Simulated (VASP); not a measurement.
# MnS: structure and properties in VASP

Wanted: the relaxed cell of MnS and its properties. The steps: relaxing cell and atoms (r2SCAN + U), second relaxation, single point with fields (r2SCAN + U), bands along the symmetry lines (r2SCAN + U), density of states (r2SCAN + U), elastic tensor by finite strains (r2SCAN + U) and band structure (r2SCAN + U), changed input. The start cell is built, not measured: it takes the structure of a Materials Project entry for MnSe (space group 225 there), with some of its atoms replaced by other elements, volume scaled by an estimate.

Method: r2SCAN, DFT+U (Mn d 2 eV), spin-polarised from a ferromagnetic start (one magnetic atom a cell); plane waves and PAW (Mn_pv, S), in the first sound run; inputs show where later runs differ, in VASP 6.6.1.

Experimental background.

For MnS, rock salt (ground crystallites grown by iodine chemical vapor transport), “Selective orbital imaging of excited states with x-ray spectroscopy: the example of alpha-MnS” (2021, arxiv:2101.01947) gives, by powder X-ray diffraction: lattice constant a (cubic lattice constant) 5.224 Å [Measured on a few ground crystallites selected from the growth batch; measurement …].

### Step 1. The starting structure

Before any relaxation, the start is as follows. The structure is cubic, space group Fm-3m (No. 225). Conventional cell: a = 5.360 Å, b = 5.360 Å, c = 5.360 Å, α = 90.00°, β = 90.00°, γ = 90.00°. Nearest to Mn lie 6 S at 2.68 Å. S has 6 Mn at 2.68 Å nearest. It derives from MnSe. it takes the structure of a Materials Project entry for MnSe (space group 225 there), with some of its atoms replaced by other elements, volume scaled by an estimate. Farther neighbours and most contacts between anions are not listed.

### Step 2. Relaxing cell and atoms (r2SCAN + U)

The start need not lie at this functional's minimum. ISIF = 3 frees volume, shape and positions, and EDIFFG sets the threshold on forces and stress at which the search stops. r2SCAN adds the kinetic-energy density, costs more than a GGA and is run with LASPH. A Hubbard U penalises fractional filling of the localised shell, which semilocal functionals favour.

The input, INCAR:

```
SYSTEM = MnS
PREC = Accurate
ENCUT = 400
EDIFF = 1E-06
NELM = 100
ISMEAR = 0
SIGMA = 0.05
LREAL = .FALSE.
ALGO = Normal
METAGGA = R2SCAN
LASPH = .TRUE.
ISPIN = 2
MAGMOM = 4 0
LDAU = .TRUE.
LDAUTYPE = 2
LDAUL = 2 -1
LDAUU = 2 0
LDAUJ = 0 0
LDAUPRINT = 1
LMAXMIX = 4
LORBIT = 11
LWAVE = .FALSE.
LCHARG = .FALSE.
IBRION = 2
NSW = 60
ISIF = 3
EDIFFG = -0.01
```

The input, POSCAR:

```
MnS
1.0
    0.0000000000      2.6798720000      2.6798720000
    2.6798720000      0.0000000000      2.6798720000
    2.6798720000      2.6798720000      0.0000000000
Mn S
1 1
Direct
    0.0000000000      0.0000000000      0.0000000000
    0.5000000000      0.5000000000      0.5000000000
```

The input, KPOINTS:

```
Automatic mesh
0
Gamma
7 7 7
0 0 0
```

The projector-augmented-wave data sets are Mn_pv and S (PBE family, release 64).

Command:

```bash
$ mpirun -np 1 vasp_std
```

The log of the run:

```text
[banner, memory and clock lines left out]
running    1 mpi-ranks, on    1 nodes
 distrk:  each k-point on    1 cores,    1 groups
 distr:  one band on    1 cores,    1 groups

 POSCAR found type information on POSCAR MnS
 POSCAR found :  2 types and       2 ions
|                                                                             |
|               ----> ADVICE to this user running VASP <----                  |
|                                                                             |
|     You enforced a specific xc type in the INCAR file but a different       |
|     [... a line on the potential file left out ...]
|     I HOPE YOU KNOW WHAT YOU ARE DOING!                                     |
|                                                                             |

 LDA part: xc-table for (None), standard interpolation
 POSCAR, INCAR and KPOINTS ok, starting setup
 FFT: planning ... GRIDC
 FFT: planning ... GRID_SOFT
 FFT: planning ... GRID
 WAVECAR not read
 entering main loop
       N       E                     dE             d eps       ncg     rms          rms(c)
DAV:   1     0.110936026705E+03    0.11094E+03   -0.96195E+03  1264   0.109E+03
DAV:   2    -0.215984264766E+02   -0.13253E+03   -0.12657E+03  1312   0.308E+02
DAV:   3    -0.275772716256E+02   -0.59788E+01   -0.59438E+01  1368   0.727E+01
DAV:   4    -0.276602448152E+02   -0.82973E-01   -0.82945E-01  1536   0.883E+00
DAV:   5    -0.276619090153E+02   -0.16642E-02   -0.16642E-02  1461   0.127E+00    0.111E+01
DAV:   6    -0.240049962353E+02    0.36569E+01   -0.13335E+01  1242   0.445E+01    0.133E+01
DAV:   7    -0.243142769971E+02   -0.30928E+00   -0.10699E+00  1207   0.951E+00    0.777E+00
DAV:   8    -0.243385107448E+02   -0.24234E-01   -0.11764E-01  1362   0.461E+00    0.439E+00
DAV:   9    -0.243541463529E+02   -0.15636E-01   -0.51756E-02  1319   0.320E+00    0.591E-01
DAV:  10    -0.243568243905E+02   -0.26780E-02   -0.15594E-02  1356   0.175E+00    0.256E-01
DAV:  11    -0.243572729658E+02   -0.44858E-03   -0.11470E-03  1341   0.343E-01    0.124E-01
DAV:  12    -0.243573137241E+02   -0.40758E-04   -0.94054E-05  1422   0.933E-02    0.708E-02
DAV:  13    -0.243573339247E+02   -0.20201E-04   -0.63735E-05  1350   0.763E-02    0.504E-02
DAV:  14    -0.243573361841E+02   -0.22594E-05   -0.12778E-05  1425   0.432E-02    0.167E-02
DAV:  15    -0.243573356563E+02    0.52783E-06   -0.47122E-06  1291   0.294E-02
   1 F= -.24357336E+02 E0= -.24357336E+02  d E =-.243573E+02  mag=     5.0000
 curvature:   0.00 expect dE= 0.000E+00 dE for cont linesearch  0.000E+00
 trial: gam= 0.00000 g(F)=  0.138E-61 g(S)=  0.100E+00 ort = 0.000E+00 (trialstep = 0.100E+01)
 search vector abs. value=  0.100E+00
 bond charge predicted
       N       E                     dE             d eps       ncg     rms          rms(c)
DAV:   1    -0.260123073423E+02   -0.16550E+01   -0.30143E+01  1207   0.802E+01    0.127E+01
DAV:   2    -0.243326313319E+02    0.16797E+01   -0.42155E+00  1214   0.316E+01    0.954E+00
DAV:   3    -0.244288936992E+02   -0.96262E-01   -0.76189E-01  1228   0.894E+00    0.321E+00
DAV:   4    -0.243978917788E+02    0.31002E-01   -0.46548E-02  1293   0.246E+00    0.170E+00
DAV:   5    -0.243892516617E+02    0.86401E-02   -0.21194E-02  1263   0.989E-01    0.829E-01
DAV:   6    -0.243880025545E+02    0.12491E-02   -0.49768E-03  1417   0.891E-01    0.553E-01
DAV:   7    -0.243886748003E+02   -0.67225E-03   -0.14443E-03  1263   0.421E-01    0.764E-02
DAV:   8    -0.243886609110E+02    0.13889E-04   -0.53292E-05  1571   0.803E-02    0.399E-02
DAV:   9    -0.243886489465E+02    0.11964E-04   -0.12699E-05  1284   0.272E-02    0.220E-02
DAV:  10    -0.243886466317E+02    0.23149E-05   -0.29531E-06  1075   0.138E-02    0.508E-03
DAV:  11    -0.243886456319E+02    0.99979E-06   -0.23237E-07   649   0.503E-03
   2 F= -.24388646E+02 E0= -.24388646E+02  d E =-.313100E-01  mag=     5.0000
 trial-energy change:   -0.031310  1 .order   -0.029002   -0.100296    0.042291
 step:   0.7229(harm=  0.7034)  dis= 0.00000  next Energy=   -24.394457 (dE=-0.371E-01)
 bond charge predicted
       N       E                     dE             d eps       ncg     rms          rms(c)
DAV:   1    -0.245168583238E+02   -0.12821E+00   -0.24745E+00  1207   0.242E+01    0.368E+00
DAV:   2    -0.243940461137E+02    0.12281E+00   -0.27462E-01  1200   0.925E+00    0.320E+00
DAV:   3    -0.243981169504E+02   -0.40708E-02   -0.39524E-02  1285   0.219E+00    0.875E-01
DAV:   4    -0.243952642453E+02    0.28527E-02   -0.47197E-03  1285   0.482E-01    0.524E-01
DAV:   5    -0.243944660187E+02    0.79823E-03   -0.18914E-03  1336   0.356E-01    0.205E-01
DAV:   6    -0.243944232797E+02    0.42739E-04   -0.77331E-04  1277   0.384E-01    0.170E-01
DAV:   7    -0.243944653723E+02   -0.42093E-04   -0.16576E-04  1249   0.147E-01    0.201E-02
DAV:   8    -0.243944681285E+02   -0.27562E-05   -0.63265E-06  1487   0.289E-02    0.896E-03
DAV:   9    -0.243944692749E+02   -0.11463E-05   -0.18958E-06  1096   0.908E-03    0.742E-03
DAV:  10    -0.243944707896E+02   -0.15147E-05   -0.24939E-07   635   0.521E-03    0.119E-03
DAV:  11    -0.243944709703E+02   -0.18074E-06   -0.32545E-08   642   0.211E-03
   3 F= -.24394471E+02 E0= -.24394471E+02  d E =-.371353E-01  mag=     5.0000
 curvature:  -0.35 expect dE=-0.650E-06 dE for cont linesearch -0.650E-06
 trial: gam= 0.00000 g(F)=  0.553E-61 g(S)=  0.186E-05 ort =-0.431E-03 (trialstep = 0.945E+00)
 search vector abs. value=  0.186E-05
 reached required accuracy - stopping structural energy minimisation
```

Wall time 7 min (1 MPI rank of AMD EPYC 7R43, shared host); peak memory 0.14 GiB.

The logs omit lines about the potential files and the build; timing stands in the text.

OUTCAR, selected parts (step 2):

```text
ion  position               nearest neighbor table
   1  0.000  0.000  0.000-   2 2.68   2 2.68   2 2.68   2 2.68   2 2.68   2 2.68
   2  0.500  0.500  0.500-   1 2.68   1 2.68   1 2.68   1 2.68   1 2.68   1 2.68

  LATTYP: Found a face centered cubic cell.
 ALAT       =     5.3597440000

 Subroutine GETGRP returns: Found 48 space group operations
 (whereof 48 operations were pure point group operations)

The static configuration has the point symmetry O_h .

 Found     20 irreducible k-points:

   k-points           NKPTS =     20   k-points in BZ     NKDIM =     20   number of bands    NBANDS=     15

   dimension x,y,z NGX =    28 NGY =   28 NGZ =   28
   dimension x,y,z NGXF=    56 NGYF=   56 NGZF=   56

   ENCUT  =  400.0 eV  29.40 Ry    5.42 a.u.   6.18  6.18  6.18*2*pi/ulx,y,z

   NELECT =      19.0000    total number of electrons

 k-points in reciprocal lattice and weights: Automatic mesh
   0.00000000  0.00000000  0.00000000       0.003
   0.14285714  0.00000000  0.00000000       0.023
   0.28571429  0.00000000  0.00000000       0.023
   0.42857143  0.00000000  0.00000000       0.023
   0.14285714  0.14285714  0.00000000       0.017
   0.28571429  0.14285714  0.00000000       0.070
   0.42857143  0.14285714  0.00000000       0.070
  -0.42857143  0.14285714  0.00000000       0.070
  -0.28571429  0.14285714  0.00000000       0.070
[...]
-0.42857143  0.42857143  0.14285714       0.070
  -0.28571429  0.42857143  0.14285714       0.070

atom =   1  type =  1  l = 2

 onsite density matrix

spin component  1

  0.9334  0.0000 -0.0000 -0.0000 -0.0000
  0.0000  0.9334 -0.0000 -0.0000  0.0000
 -0.0000 -0.0000  0.9540  0.0000 -0.0000
 -0.0000 -0.0000  0.0000  0.9334  0.0000
 -0.0000  0.0000 -0.0000  0.0000  0.9540

spin component  2

  0.0139  0.0000 -0.0000 -0.0000  0.0000
  0.0000  0.0139 -0.0000 -0.0000 -0.0000
 -0.0000 -0.0000  0.0746 -0.0000  0.0000
 -0.0000 -0.0000 -0.0000  0.0139 -0.0000
  0.0000 -0.0000  0.0000 -0.0000  0.0746

 occupancies and eigenvectors

  o =  0.0139  v =  0.0000  0.0000  0.0000  0.0000  0.0000 -0.0069  0.6432 -0.0000 -0.7657  0.0000      0.0000  0.0000  0.0000  0.0000  0.0000  0.0000  0.0000  0.0000  0.0000  0.0000
  o =  0.0139  v =  0.0000  0.0000  0.0000  0.0000  0.0000  0.0034  0.7657 -0.0000  0.6432  0.0000      0.0000  0.0000  0.0000  0.0000  0.0000  0.0000  0.0000  0.0000  0.0000  0.0000
  o =  0.0139  v =  0.0000  0.0000  0.0000  0.0000  0.0000  1.0000  0.0018  0.0000 -0.0075 -0.0000      0.0000  0.0000  0.0000  0.0000  0.0000  0.0000  0.0000  0.0000  0.0000  0.0000
  o =  0.0746  v =  0.0000  0.0000  0.0000  0.0000  0.0000 -0.0000  0.0000  0.9902 -0.0000 -0.1394      0.0000  0.0000  0.0000  0.0000  0.0000  0.0000  0.0000  0.0000  0.0000  0.0000
  o =  0.0746  v =  0.0000  0.0000  0.0000  0.0000  0.0000  0.0000  0.0000 -0.1394  0.0000 -0.9902      0.0000  0.0000  0.0000  0.0000  0.0000  0.0000  0.0000  0.0000  0.0000  0.0000
  o =  0.9334  v =  1.0000  0.0000  0.0000  0.0000  0.0000  0.0000  0.0000  0.0000  0.0000  0.0000      0.0000  0.0000  0.0000  0.0000  0.0000  0.0000  0.0000  0.0000  0.0000  0.0000
  o =  0.9334  v =  0.0000 -0.5319 -0.0000 -0.8468 -0.0000  0.0000  0.0000  0.0000  0.0000  0.0000      0.0000  0.0000  0.0000  0.0000  0.0000  0.0000  0.0000  0.0000  0.0000  0.0000
  o =  0.9334  v =  0.0000  0.8468 -0.0000 -0.5319  0.0000  0.0000  0.0000  0.0000  0.0000  0.0000      0.0000  0.0000  0.0000  0.0000  0.0000  0.0000  0.0000  0.0000  0.0000  0.0000
  o =  0.9540  v =  0.0000  0.0000  0.0241 -0.0000 -0.9997  0.0000  0.0000  0.0000  0.0000  0.0000      0.0000  0.0000  0.0000  0.0000  0.0000  0.0000  0.0000  0.0000  0.0000  0.0000
  o =  0.9540  v =  0.0000  0.0000  0.9997 -0.0000  0.0241  0.0000  0.0000  0.0000  0.0000  0.0000      0.0000  0.0000  0.0000  0.0000  0.0000  0.0000  0.0000  0.0000  0.0000  0.0000

 average (electrostatic) potential at core
       1 -74.1598       2 -88.0097

 E-fermi :   6.2520

 spin component 1
 k-point     1 :       0.0000    0.0000    0.0000
  band No.  band energies     occupation
    ...
      8       1.5334      1.00000
      9       1.5334      1.00000
     10       4.4521      1.00000
     11       4.4521      1.00000
     12       4.4521      1.00000
     13       8.3560      0.00000
     14      15.0433      0.00000
     15      15.0433      0.00000

 k-point     2 :       0.1429    0.0000    0.0000
  band No.  band energies     occupation
    ...
      8       1.5948      1.00000
      9       1.5948      1.00000
     10       3.4475      1.00000
     11       4.7946      1.00000
     12       4.7946      1.00000
     13       9.4689      0.00000
     14      13.8471      0.00000
     15      14.8561      0.00000

 k-point     3 :       0.2857    0.0000    0.0000
  band No.  band energies     occupation
    ...
      8       1.7564      1.00000
      9       1.7564      1.00000
     10       2.5977      1.00000
     11       5.4592      1.00000
     12       5.4592      1.00000
     13      10.1556      0.00000
     14      13.3360      0.00000
     15      13.3360      0.00000

 k-point     4 :       0.4286    0.0000    0.0000
  band No.  band energies     occupation
    ...
      8       1.8913      1.00000
      9       1.8914      1.00000
     10       2.4857      1.00000
     11       5.9647      1.00000
     12       5.9648      1.00000
     13       9.6325      0.00000
     14      12.2036      0.00000
     15      12.2037      0.00000

 k-point     5 :       0.1429    0.1429    0.0000
  band No.  band energies     occupation
    ...
      8       1.5108      1.00000
      9       1.5697      1.00000
     10       4.1023      1.00000
     11       4.2916      1.00000
     12       4.2916      1.00000
     13       9.9717      0.00000
     14      13.7125      0.00000
     15      14.1103      0.00000

 k-point     6 :       0.2857    0.1429    0.0000
  band No.  band energies     occupation
    ...
      8       1.6202      1.00000
      9       1.7642      1.00000
     10       2.9645      1.00000
     11       4.4566      1.00000
     12       5.0162      1.00000
     13      10.8459      0.00000
     14      12.3316      0.00000
     15      13.2756      0.00000

  Total        0.0050643      0.0050643      0.0050643      0.0000000      0.0000000     -0.0000000
  in kB        0.2243253      0.2243253      0.2243253      0.0000000      0.0000000     -0.0000000
  external PRESSURE =       0.2243253 kB  Pullay stress =       0.0000000 kB

  energy-cutoff  :      400.00
  volume of cell :       36.17
      direct lattice vectors                 reciprocal lattice vectors
     0.000000000  2.624861430  2.624861430    -0.190486246  0.190486246  0.190486246
     2.624861430  0.000000000  2.624861430     0.190486246 -0.190486246  0.190486246
     2.624861430  2.624861430 -0.000000000     0.190486246  0.190486246 -0.190486246

 POSITION                                       TOTAL-FORCE (eV/Angst)
 -----------------------------------------------------------------------------------
      0.00000      0.00000     -0.00000        -0.000000      0.000000      0.000000
      2.62486      2.62486      2.62486         0.000000     -0.000000     -0.000000
 -----------------------------------------------------------------------------------
    total drift:                               -0.000000      0.000000      0.000000

  FREE ENERGIE OF THE ION-ELECTRON SYSTEM (eV)
  ---------------------------------------------------
  free  energy   TOTEN  =       -24.3944709703 eV

  energy  without entropy=      -24.3944709703  energy(sigma->0) =      -24.39447097

 reached required accuracy - stopping structural energy minimisation

 total charge
# of ion       s       p       d       tot
------------------------------------------
    1        0.215   6.156   4.883  11.253
    2        1.308   2.488   0.000   3.796
--------------------------------------------------
tot          1.523   8.643   4.883  15.049

 magnetization (x)
# of ion       s       p       d       tot
------------------------------------------
    1        0.049   0.035   4.509   4.593
    2        0.025   0.074   0.000   0.099
--------------------------------------------------
tot          0.073   0.110   4.509   4.692

[... 6 further parts left out ...]
```

The cell holds one magnetic atom, so no antiferromagnetic order fits into it. Experiment finds antiferromagnetic order in this phase (below 150 K, arxiv:1108.4537), so this ferromagnetic run describes another state. The gap is read on the k-mesh alone, so it is an upper bound where the band edges lie off the mesh. Direct gaps are counted within one spin. The valence top and the conduction bottom belong to opposite spins. The PAW data sets were made with PBE, which is usual practice but a small mismatch for other functionals. The run keeps the 48 symmetry operations of its start, so it cannot find a distortion of lower symmetry.

The steps of the relaxation:

```csv
step,energy less that of the first step (eV),largest force (eV/Å),pressure (GPa),volume (Å³)
1,0.0000,0.0000,-4.90,38.49
2,-0.0313,0.0000,2.25,35.31
3,-0.0371,0.0000,0.02,36.17
```

```csv
"conventional cell, symmetrised",before,after,change
a (Å),5.360,5.250,-2.1 %
b (Å),5.360,5.250,-2.1 %
c (Å),5.360,5.250,-2.1 %
volume (Å³/atom),19.25,18.09,-6.0 %
```

The relaxed structure:

```xyz
2
Lattice="0.0000 2.6249 2.6249 2.6249 0.0000 2.6249 2.6249 2.6249 0.0000" Properties=species:S:1:pos:R:3 pbc="T T T"
Mn    0.0000    0.0000    0.0000
S     2.6249    2.6249    2.6249
```

Numbers from this step:

```
electrons                                         : 19
bands                                             : 15
irreducible k-points                              : 20
symmetry operations                               : 48
free energy (TOTEN)                               : -24.39 eV
Fermi energy                                      : 6.252 eV
pressure                                          : 0.02243 GPa
moment of the cell, from the last line of the log : 5 μB
metallic                                          : no
valence top at k                                  : -0.2857, 0.1429, 0
conduction bottom at k                            : 0.4286, 0.4286, 0
least direct gap on the k-mesh, within one spin   : 3.587 eV
SCF cycles over all ionic steps                   : 37
gap on the k-mesh                                 : 0.9457 eV
```

Spin moment in the PAW sphere by atom:

```csv
atom,spin moment in the PAW sphere (μB)
Mn1,4.59
S2,0.10
```

It ends with forces that vanish by symmetry and a pressure of 0.02 GPa.

(Continued in part 2 of 5.)

[Lines on the potential files, build, host, timing and source positions are cut from VASP's logs without a mark.]

[Logs are printed without paths, hosts, clocks, repeated set-up lines and the standing remarks that a program may print on its own settings, such as how far it seeks lower states.]

[Hosts, paths, dates, database ids (printed as entryN), source tags and the programs' standing remarks are cut or masked in the printed files.]

[A measured line is paired with the nearest computed mode of its activity, which favours agreement.]

[In band tables of VASP the shares of atoms and orbitals are scaled to a sum of 1 inside the atoms' spheres.]
